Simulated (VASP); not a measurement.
# FeO in VASP: further runs

FeO is run at these levels: PBEsol+U; tasks: single point, relaxation of cell and atoms.

Program: VASP 6.6.1. These are calculated values, not measurements. Logs are shortened: lines on timing, memory, paths and dates and some standing lists are left out, and cuts for length are marked.

**1. The cell of the first run**

The structure is trigonal, space group R-3m (No. 166). Conventional cell: a = 3.086 Å, b = 3.086 Å, c = 7.227 Å, α = 90.00°, β = 90.00°, γ = 120.00°. Within 2.8 Å of Fe (site symmetry -3m) lie 6 O at 2.15 Å. O (site symmetry -3m) has 6 Fe at 2.15 Å within 2.8 Å.

**2. Single point, PBEsol+U, collinear spin, antiferromagnetic start**

File INCAR:

```
ALGO = Normal
EDIFF = 1E-7
ENCUT = 520
GGA = PS
ISIF = 2
ISMEAR = 0
ISPIN = 2
LASPH = True
LCHARG = True
LDAU = True
LDAUJ = 0 0
LDAUL = 2 -1
LDAUPRINT = 1
LDAUTYPE = 2
LDAUU = 2.6 0
LELF = True
LMAXMIX = 4
LORBIT = 11
LREAL = False
LVHAR = True
LWAVE = False
MAGMOM = 4 -4 0 0
NBANDS = 26
NELM = 150
PREC = Accurate
SIGMA = 0.02
```

File KPOINTS:

```
k-points
0
Gamma
  9 9 9
```

File POSCAR:

```
FeO
1.0
    2.0543003288      4.2365049390      2.0543003288
    4.2365049390      2.0543003288      2.0543003288
    4.2365049390      4.2365049390     -0.1279042814
Fe O
2 2
Direct
    0.0000000000      0.0000000000      0.0000000000
    0.0000000000      0.0000000000      0.5000000000
    0.5000000000      0.5000000000      0.7500000000
    0.5000000000      0.5000000000      0.2500000000
```

Potentials or basis: VASP PAW PBE potentials, release 64 (Fe, O).

The run is started by

```sh
> cat potpaw_PBE.64/Fe/POTCAR potpaw_PBE.64/O/POTCAR > POTCAR
> mpirun -np 1 vasp_std > vasp.out
```

OUTCAR:

```text
EDIFF = 1E-7
   ENCUT = 520
   GGA = PS
   ISIF = 2
   ISMEAR = 0
   ISPIN = 2
   LASPH = True
   LORBIT = 11
   LREAL = False
   NELM = 150
   PREC = Accurate

 ion  position               nearest neighbor table
   1  0.000  0.000  0.000-   3 2.15   4 2.15   3 2.15   4 2.15   4 2.15   3 2.15   2 3.00   2 3.00
                             2 3.00   2 3.00   2 3.00   2 3.00
   2  0.000  0.000  0.500-   3 2.15   4 2.15   3 2.15   4 2.15   3 2.15   4 2.15   1 3.00   1 3.00
                             1 3.00   1 3.00   1 3.00   1 3.00
   3  0.500  0.500  0.750-   1 2.15   2 2.15   1 2.15   2 2.15   1 2.15   2 2.15
   4  0.500  0.500  0.250-   1 2.15   2 2.15   1 2.15   2 2.15   2 2.15   1 2.15

  LATTYP: Found a trigonal (rhomboedric) cell.
 ALAT       =     5.1369517985
 COS(alpha) =     0.8195404140

  Lattice vectors:

 A1 = (   2.0543003288,   2.0543003288,   4.2365049390)
 A2 = (   4.2365049390,   2.0543003288,   2.0543003288)
 A3 = (   2.0543003288,   4.2365049390,   2.0543003288)

Analysis of symmetry for initial positions (statically):
=====================================================================
 Subroutine PRICEL returns following result:

  LATTYP: Found a trigonal (rhomboedric) cell.
 ALAT       =     2.9963439264
 COS(alpha) =     0.4695949923
[... 12 lines left out ...]
 Subroutine GETGRP returns: Found 12 space group operations
 (whereof 12 operations were pure point group operations)
 out of a pool of 12 trial point group operations.

The static configuration has the point symmetry D_3d.

Analysis of symmetry for dynamics (positions and initial velocities):
=====================================================================
 Subroutine PRICEL returns following result:

  LATTYP: Found a trigonal (rhomboedric) cell.
 ALAT       =     2.9963439264
 COS(alpha) =     0.4695949923
[... 12 lines left out ...]
 Subroutine GETGRP returns: Found 12 space group operations
 (whereof 12 operations were pure point group operations)
 out of a pool of 12 trial point group operations.

The dynamic configuration has the point symmetry D_3d.

Analysis of structural, dynamic, and magnetic symmetry:
=====================================================================
 Subroutine PRICEL returns following result:

  LATTYP: Found a trigonal (rhomboedric) cell.
 ALAT       =     2.9963439264
 COS(alpha) =     0.4695949923
[... 12 lines left out ...]
 Subroutine GETGRP returns: Found 12 space group operations
 (whereof 12 operations were pure point group operations)
 out of a pool of 12 trial point group operations.

The overall configuration has the point symmetry D_3d.

 Subroutine INISYM returns: Found 12 space group operations
 (whereof 12 operations are pure point group operations),
 and found     2 'primitive' translations

----------------------------------------------------------------------------------------

                                     Primitive cell

  volume of cell :      19.8698

  direct lattice vectors                    reciprocal lattice vectors
    -0.063952141  2.118252470  2.118252470    -0.225614302  0.232637869  0.232637869
     2.118252470 -0.063952141  2.118252470     0.232637869 -0.225614302  0.232637869
     2.118252469  2.118252469 -0.063952141     0.232637869  0.232637869 -0.225614302

  length of vectors
     2.996343926  2.996343926  2.996343926     0.398926772  0.398926772  0.398926772

  position of ions in fractional coordinates (direct lattice)
     0.000000000  0.000000000  0.000000000
     0.500000000  0.500000000  0.500000000

  ion indices of the primitive-cell ions
   primitive index   ion index
                 1           1
                 2           3

----------------------------------------------------------------------------------------

 KPOINTS: k-points

Automatic generation of k-mesh.
 Grid dimensions read from file:
 generate k-points for:    9    9    9

 Generating k-lattice:
[... 81 lines left out ...]
     AMIX     =   0.40;   BMIX     =  1.00
     AMIX_MAG =   1.60;   BMIX_MAG =  1.00
  volume/ion in A,a.u.               =       9.93        67.04
  Fermi-wavevector in a.u.,A,eV,Ry     =   1.456755  2.752868 28.873410  2.122136
  Thomas-Fermi vector in A             =   2.573636
   LORBIT       =     11    0 simple, 1 ext, 2 COOP (PROOUT), +10 PAW based schemes
 LDA+U is selected, type is set to LDAUTYPE =  2
   angular momentum for each species LDAUL =     2   -1
   U (eV)           for each species LDAUU =   2.6  0.0
   J (eV)           for each species LDAUJ =   0.0  0.0
   GGA     = PS    functional components
   LHFCALC =     F    Hartree Fock is set to
   AEXX    =    0.0000 exact exchange contribution
   IVDW    =     0    specifies the selected vdW correction
   LEPSILON=     F    determine dielectric tensor
   LRPA    =     F    only Hartree local field effects (RPA)
 spin polarized calculation
 Gauss-broadening in eV      SIGMA  =   0.02
  energy-cutoff  :      520.00
  volume of cell :       39.74
 maximum number of plane-waves:      1083
 NGX is ok and might be reduce to    40
   NGX = 19   NGY = 19   NGZ = 23

 number of electron      27.9999996 magnetization       0.0000000

atom =   1  type =  1  l = 2

 onsite density matrix

spin component  1

  0.9585  0.0014 -0.0004  0.0014  0.0000
  0.0014  0.9585  0.0002  0.0014 -0.0004
 -0.0004  0.0002  0.9990  0.0002 -0.0000
  0.0014  0.0014  0.0002  0.9585  0.0004
  0.0000 -0.0004 -0.0000  0.0004  0.9990

spin component  2

  0.3127 -0.1232 -0.0783 -0.1232 -0.0000
 -0.1232  0.3127  0.0391 -0.1232 -0.0678
 -0.0783  0.0391  0.1649  0.0391  0.0000
 -0.1232 -0.1232  0.0391  0.3127  0.0678
 -0.0000 -0.0678  0.0000  0.0678  0.1649

 occupancies and eigenvectors

  o =  0.0663  v =  0.0000  0.0000  0.0000  0.0000  0.0000  0.5774  0.5774  0.0000  0.5774  0.0000      0.0000  0.0000  0.0000  0.0000  0.0000  0.0000  0.0000  0.0000  0.0000  0.0000
  o =  0.1344  v =  0.0000  0.0000  0.0000  0.0000  0.0000 -0.0611  0.2382 -0.2353 -0.1771  0.9235      0.0000  0.0000  0.0000  0.0000  0.0000  0.0000  0.0000  0.0000  0.0000  0.0000
  o =  0.1344  v =  0.0000  0.0000  0.0000  0.0000  0.0000 -0.2398  0.0670 -0.9235  0.1728 -0.2353      0.0000  0.0000  0.0000  0.0000  0.0000  0.0000  0.0000  0.0000  0.0000  0.0000
  o =  0.4664  v =  0.0000  0.0000  0.0000  0.0000  0.0000  0.7219 -0.6123 -0.2812 -0.1097  0.1130      0.0000  0.0000  0.0000  0.0000  0.0000  0.0000  0.0000  0.0000  0.0000  0.0000
  o =  0.4664  v =  0.0000  0.0000  0.0000  0.0000  0.0000 -0.2902 -0.4801  0.1130  0.7703  0.2812      0.0000  0.0000  0.0000  0.0000  0.0000  0.0000  0.0000  0.0000  0.0000  0.0000
  o =  0.9571  v =  0.8156 -0.3751  0.0123 -0.4404  0.0006  0.0000  0.0000  0.0000  0.0000  0.0000      0.0000  0.0000  0.0000  0.0000  0.0000  0.0000  0.0000  0.0000  0.0000  0.0000
  o =  0.9571  v =  0.0377 -0.7251  0.0006  0.6874 -0.0123  0.0000  0.0000  0.0000  0.0000  0.0000      0.0000  0.0000  0.0000  0.0000  0.0000  0.0000  0.0000  0.0000  0.0000  0.0000
  o =  0.9612  v =  0.5774  0.5774 -0.0000  0.5774 -0.0000  0.0000  0.0000  0.0000  0.0000  0.0000      0.0000  0.0000  0.0000  0.0000  0.0000  0.0000  0.0000  0.0000  0.0000  0.0000
  o =  0.9990  v = -0.0101  0.0047  0.9991  0.0054  0.0401  0.0000  0.0000  0.0000  0.0000  0.0000      0.0000  0.0000  0.0000  0.0000  0.0000  0.0000  0.0000  0.0000  0.0000  0.0000
  o =  0.9990  v =  0.0004 -0.0089 -0.0401  0.0085  0.9991  0.0000  0.0000  0.0000  0.0000  0.0000      0.0000  0.0000  0.0000  0.0000  0.0000  0.0000  0.0000  0.0000  0.0000  0.0000

atom =   2  type =  1  l = 2

 onsite density matrix

spin component  1

  0.3127 -0.1232 -0.0783 -0.1232 -0.0000
 -0.1232  0.3127  0.0391 -0.1232 -0.0678
 -0.0783  0.0391  0.1649  0.0391  0.0000
 -0.1232 -0.1232  0.0391  0.3127  0.0678
 -0.0000 -0.0678  0.0000  0.0678  0.1649

spin component  2

  0.9585  0.0014 -0.0004  0.0014  0.0000
  0.0014  0.9585  0.0002  0.0014 -0.0004
 -0.0004  0.0002  0.9990  0.0002 -0.0000
  0.0014  0.0014  0.0002  0.9585  0.0004
  0.0000 -0.0004 -0.0000  0.0004  0.9990

 occupancies and eigenvectors

  o =  0.0663  v =  0.5774  0.5774 -0.0000  0.5774  0.0000  0.0000  0.0000  0.0000  0.0000  0.0000      0.0000  0.0000  0.0000  0.0000  0.0000  0.0000  0.0000  0.0000  0.0000  0.0000
  o =  0.1344  v = -0.0828  0.2434 -0.3190 -0.1605  0.8980  0.0000  0.0000  0.0000  0.0000  0.0000      0.0000  0.0000  0.0000  0.0000  0.0000  0.0000  0.0000  0.0000  0.0000  0.0000
  o =  0.1344  v = -0.2332  0.0449 -0.8980  0.1883 -0.3190  0.0000  0.0000  0.0000  0.0000  0.0000      0.0000  0.0000  0.0000  0.0000  0.0000  0.0000  0.0000  0.0000  0.0000  0.0000
  o =  0.4664  v =  0.5360 -0.7565 -0.2088  0.2205  0.2197  0.0000  0.0000  0.0000  0.0000  0.0000      0.0000  0.0000  0.0000  0.0000  0.0000  0.0000  0.0000  0.0000  0.0000  0.0000
  o =  0.4664  v =  0.5640  0.1821 -0.2197 -0.7462 -0.2088  0.0000  0.0000  0.0000  0.0000  0.0000      0.0000  0.0000  0.0000  0.0000  0.0000  0.0000  0.0000  0.0000  0.0000  0.0000
  o =  0.9571  v =  0.0000  0.0000  0.0000  0.0000  0.0000 -0.3546 -0.4596 -0.0054  0.8142 -0.0111      0.0000  0.0000  0.0000  0.0000  0.0000  0.0000  0.0000  0.0000  0.0000  0.0000
  o =  0.9571  v =  0.0000  0.0000  0.0000  0.0000  0.0000  0.7354 -0.6748  0.0111 -0.0607 -0.0054      0.0000  0.0000  0.0000  0.0000  0.0000  0.0000  0.0000  0.0000  0.0000  0.0000
  o =  0.9612  v =  0.0000  0.0000  0.0000  0.0000  0.0000  0.5774  0.5774 -0.0000  0.5774 -0.0000      0.0000  0.0000  0.0000  0.0000  0.0000  0.0000  0.0000  0.0000  0.0000  0.0000
  o =  0.9990  v =  0.0000  0.0000  0.0000  0.0000  0.0000 -0.0071 -0.0026  0.7071  0.0097  0.7071      0.0000  0.0000  0.0000  0.0000  0.0000  0.0000  0.0000  0.0000  0.0000  0.0000
  o =  0.9990  v =  0.0000  0.0000  0.0000  0.0000  0.0000  0.0071 -0.0097 -0.7071  0.0026  0.7071      0.0000  0.0000  0.0000  0.0000  0.0000  0.0000  0.0000  0.0000  0.0000  0.0000

 number of electron      27.9999996 magnetization      -0.0000000

 Free energy of the ion-electron system (eV)
  ---------------------------------------------------
  ext. energy  EPLUGINS =         0.00000000
  ---------------------------------------------------
  free energy    TOTEN  =       -28.87658460 eV

  energy without entropy =      -28.87551539  energy(sigma->0) =      -28.87605000

 E-fermi :   6.2775     XC(G=0): -12.4274

 val. band max:        6.2642554745   @ k =  -0.2222   0.2222   0.0000
 cond. band min:       6.2836776180   @ k =  -0.3333   0.4444   0.1111
 fundamental gap:      0.0194221435
 Fermi energy:         6.2775236707

 spin component 1

 k-point     1 :       0.0000    0.0000    0.0000
  band No.  band energies     occupation
      1     -14.2805      1.00000
      2     -12.9469      1.00000
      3      -2.3775      1.00000
      4      -0.6147      1.00000
      5      -0.6147      1.00000
      6       1.7222      1.00000
[... 1385 lines left out ...]
     25      19.3288      0.00000
     26      21.0101      0.00000

 [... further k-points ...]

------------------------ aborting loop because EDIFF is reached ----------------------------------------

  FORCE on cell =-STRESS in cart. coord.  units (eV):
  Direction    XX          YY          ZZ          XY          YZ          ZX
  --------------------------------------------------------------------------------------
  -------------------------------------------------------------------------------------
  Total       -1.2175915     -1.2175915     -1.2175915      0.9940759      0.9940759      0.9940759
  in kB      -49.0895895    -49.0895895    -49.0895895     40.0781228     40.0781228     40.0781228
  external PRESSURE =     -49.0895895 kB  Pullay stress =       0.0000000 kB

 VOLUME and BASIS-vectors are now :
 -----------------------------------------------------------------------------
  energy-cutoff  :      520.00
  volume of cell :       39.74
      direct lattice vectors                 reciprocal lattice vectors
     2.054300329  4.236504939  2.054300329    -0.225614302  0.232637869  0.232637869
     4.236504939  2.054300329  2.054300329     0.232637869 -0.225614302  0.232637869
     4.236504939  4.236504939 -0.127904281     0.112807151  0.112807151 -0.345445020

 POSITION                                       TOTAL-FORCE (eV/Angst)
 -----------------------------------------------------------------------------------
      0.00000      0.00000      0.00000        -0.000000     -0.000000     -0.000000
      2.11825      2.11825     -0.06395         0.000000     -0.000000     -0.000000
      6.32278      6.32278      1.95837        -0.000000      0.000000     -0.000000
      4.20453      4.20453      2.02232         0.000000     -0.000000      0.000000
 -----------------------------------------------------------------------------------
    total drift:                                0.000000      0.000000     -0.000000

  FREE ENERGIE OF THE ION-ELECTRON SYSTEM (eV)
  ---------------------------------------------------
  free  energy   TOTEN  =       -28.8765846038 eV

  energy  without entropy=      -28.8755153882  energy(sigma->0) =      -28.87605000

 total charge

# of ion       s       p       d       tot
------------------------------------------
    1        0.296   0.371   6.118   6.785
    2        0.296   0.371   6.118   6.785
    3        1.552   3.425   0.000   4.978
    4        1.552   3.425   0.000   4.978
--------------------------------------------------
tot          3.697   7.592  12.236  23.526

 magnetization (x)

# of ion       s       p       d       tot
------------------------------------------
    1        0.007   0.009   3.602   3.619
    2       -0.007  -0.009  -3.602  -3.619
    3        0.000   0.000   0.000   0.000
    4        0.000   0.000   0.000   0.000
--------------------------------------------------
tot          0.000   0.000   0.000   0.000
```

Run time: 7.7 min. Hardware: 1 thread of Intel Xeon Platinum 8259CL at 2.50GHz (Skylake/Cascade Lake), shared host; peak memory 0.4 GiB.

What came out:

```yaml
Free_energy: -28.8766 eV
Pressure: -4.9 GPa
Band_gap_on_the_k_mesh: zero (filled and empty bands overlap)
Net_moment: 0.00 μB per cell
Site_moments: Fe +3.62, -3.62; O +0.00 μB
Valence_electrons_inside_the_program's_atomic_spheres: Fe 6.79; O 4.98
```

Levels at points of the mesh, in eV from the Fermi level:
Spin up:
| k point | band 11 | band 12 | band 13 | band 14 | band 15 | band 16 | band 17 | band 18 |
| --- | --- | --- | --- | --- | --- | --- | --- | --- |
| (0.00, 0.00, 0.00) | -3.46 | -2.77 | -2.77 | -0.25 | -0.25 | 0.32 | 1.26 | 2.52 |
Spin down:
| k point | band 12 | band 13 | band 14 | band 15 | band 16 | band 17 |
| --- | --- | --- | --- | --- | --- | --- |
| (0.00, 0.00, 0.00) | -2.77 | -2.77 | -0.25 | -0.25 | 0.32 | 1.26 |

Eigenvalues of the final occupation matrices:
```
    site  spin  trace               eigenvalues
site 1 d     1   4.87  0.96 0.96 0.96 1.00 1.00
site 1 d     2   1.27  0.07 0.13 0.13 0.47 0.47
site 2 d     1   1.27  0.07 0.13 0.13 0.47 0.47
site 2 d     2   4.87  0.96 0.96 0.96 1.00 1.00
```

Caveat: the cell stands under tension; the PAW data sets were made with another functional, which shifts forces and pressure a little. The state reached can hang on the start; a lower one may exist.

**3. Relaxation of cell and atoms, PBEsol+U, collinear spin, antiferromagnetic start**

File INCAR:

```
  ALGO = Normal
  EDIFF = 1E-6
  EDIFFG = -0.005
  ENCUT = 600
  GGA = PS
  IBRION = 2
  ISIF = 3
  ISMEAR = 0
  ISPIN = 2
  LASPH = T
  LCHARG = F
  LDAU = T
  LDAUJ = 0 0
  LDAUL = 2 -1
  LDAUPRINT = 1
  LDAUTYPE = 2
  LDAUU = 2.6 0
  LMAXMIX = 4
  LORBIT = 11
  LREAL = F
  LWAVE = F
  MAGMOM = 4 -4 0 0
  NELM = 150
  NSW = 80
  PREC = Accurate
  SIGMA = 0.02
```

KPOINTS is that of step 2.

File POSCAR:

```
FeO
1.0
    2.1500000000      4.3000000000      2.1500000000
    4.3000000000      2.1500000000      2.1500000000
    4.3000000000      4.3000000000      0.0000000000
Fe O
2 2
Direct
    0.0000000000      0.0000000000      0.0000000000
    0.0000000000      0.0000000000      0.5000000000
    0.5000000000      0.5000000000      0.7500000000
    0.5000000000      0.5000000000      0.2500000000
```

Potentials or basis: VASP PAW PBE potentials, release 64 (Fe, O).

The run is started by

```sh
> cat potpaw_PBE.64/Fe/POTCAR potpaw_PBE.64/O/POTCAR > POTCAR
> mpirun -np 1 vasp_std > vasp.out
```

Wall time 28 min (1 thread of Intel Xeon Platinum 8259CL at 2.50GHz (Skylake/Cascade Lake), shared host); peak memory 0.43 GiB.

It converged, with:

| Property | Result |
| --- | --- |
| Free energy | -29.0480 eV |
| Relaxed volume | 9.53 Å³/atom |
| Relaxed cell | a = 5.476 Å, b = 5.476 Å, c = 6.199 Å, α = 27.95°, β = 27.95°, γ = 30.77° |
| Space group after relaxing (to 0.1 Å) | R-3m (No. 166) |
| Energy gained by relaxing | 23.5 meV/atom |
| Ionic steps | 8 |
| Pressure after relaxing | 0.0 GPa |
| Band gap on the k mesh | zero (filled and empty bands overlap) |
| Net moment | 0.00 μB per cell |
| Site moments | Fe +3.60, -3.60; O +0.00 μB |
| Valence electrons inside the program's atomic spheres | Fe 6.85; O 5.00 |

Stress tensor (GPa, compression positive):
```
-0.04 -0.06 -0.06
-0.06 -0.04 -0.06
-0.06 -0.06 -0.04
```

The path:
| step | energy change (eV) | largest force (eV/Å) | pressure (GPa) | volume (Å³) |
| --- | --- | --- | --- | --- |
| 1 | 0.0000 | 0.0000 | -5.62 | 39.75 |
| 2 | -0.0473 | 0.0000 | 3.61 | 37.77 |
| 3 | -0.0479 | 0.0000 | 2.54 | 37.97 |
| 4 | -0.0785 | 0.0000 | 1.60 | 38.03 |
| 5 | -0.0938 | 0.0000 | 0.26 | 38.06 |
| 6 | -0.0938 | 0.0000 | 0.22 | 38.06 |
| 7 | -0.0938 | 0.0000 | -0.23 | 38.15 |
| 8 | -0.0938 | 0.0000 | -0.04 | 38.11 |

Final structure:
```xyz
4
Lattice="2.3250 4.3794 2.3250 4.3794 2.3250 2.3250 4.3794 4.3794 0.2706" Properties=species:S:1:pos:R:3 pbc="T T T"
Fe    2.3250    4.3794    2.3250
Fe    6.5691    4.5147    2.4603
O     6.6368    6.6368    2.5280
O     4.4471    4.4471    2.3927
```

Levels at points of the mesh, in eV from the Fermi level:
Spin up:
```csv
k point,band 11,band 12,band 13,band 14,band 15,band 16,band 17,band 18
"(0.00, 0.00, 0.00)",-3.40,-2.67,-2.67,-0.10,-0.10,0.24,1.15,2.43
```
Spin down:
```csv
k point,band 10,band 11,band 12,band 13,band 14,band 15,band 16,band 17,band 18
"(0.00, 0.00, 0.00)",-3.40,-3.40,-2.67,-2.67,-0.10,-0.10,0.24,1.15,2.43
```

Eigenvalues of the final occupation matrices:
```csv
site,spin,trace,eigenvalues
site 1 d,1,4.89,0.96 0.96 0.96 1.00 1.00
site 1 d,2,1.28,0.10 0.15 0.15 0.44 0.44
site 2 d,1,1.28,0.10 0.15 0.15 0.44 0.44
site 2 d,2,4.89,0.96 0.96 0.96 1.00 1.00
```

Caveat: the PAW data sets were made with another functional, which shifts forces and pressure a little.
